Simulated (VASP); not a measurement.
Set up this calculation in VASP 6.6.1, as the native input.

```
Task                   : single point
Functional             : PBEsol
Potentials or basis    : VASP PAW PBE potentials, release 64 (Hg, Pt)
Cutoff                 : 520 eV
k mesh                 : 14 × 14 × 12
Occupations            : gaussian, width 0.1 eV
Spin                   : no spin polarisation
Dipole correction      : no
Further INCAR settings : ALGO = Fast; EDIFF = 1e-07; NBANDS = 18
```

The structure of HgPt lies in POSCAR:

```
HgPt
1.0
    3.0732062551      0.0000000000      0.0000000000
    0.0000000000      3.0732062551      0.0000000000
    0.0000000000      0.0000000000      3.9967842700
Hg Pt
1 1
Direct
    0.0000000000      0.0000000000      0.0000000000
    0.5000000000      0.5000000000      0.5000000000
```

One way to write it, as run:

INCAR

```
ALGO = Fast
EDIFF = 1E-7
ENCUT = 520
GGA = PS
ISIF = 2
ISMEAR = 0
LASPH = True
LCHARG = False
LREAL = False
LWAVE = False
NBANDS = 18
NELM = 100
PREC = Accurate
SIGMA = 0.1
```

KPOINTS

```
k-points
0
Gamma
  14 14 12
```

Potentials or basis: VASP PAW PBE potentials, release 64 (Hg, Pt).

Run with:

```console
$ cat potpaw_PBE.64/Hg/POTCAR potpaw_PBE.64/Pt/POTCAR > POTCAR
$ mpirun -np 1 vasp_std > vasp.out
```

It gave:

```
Pressure               : -12.2 GPa
Band gap on the k mesh : zero (bands 11 and 12 overlap by 3.46 eV)
```

Caveat: the cell stands under tension; the PAW data sets were made with another functional, which shifts forces and pressure a little; spin-orbit coupling is left out, which moves the levels of the heavy elements.

Wall time 2.7 min on 1 thread of Intel Xeon 8259CL (shared host), peak memory 0.29 GiB.
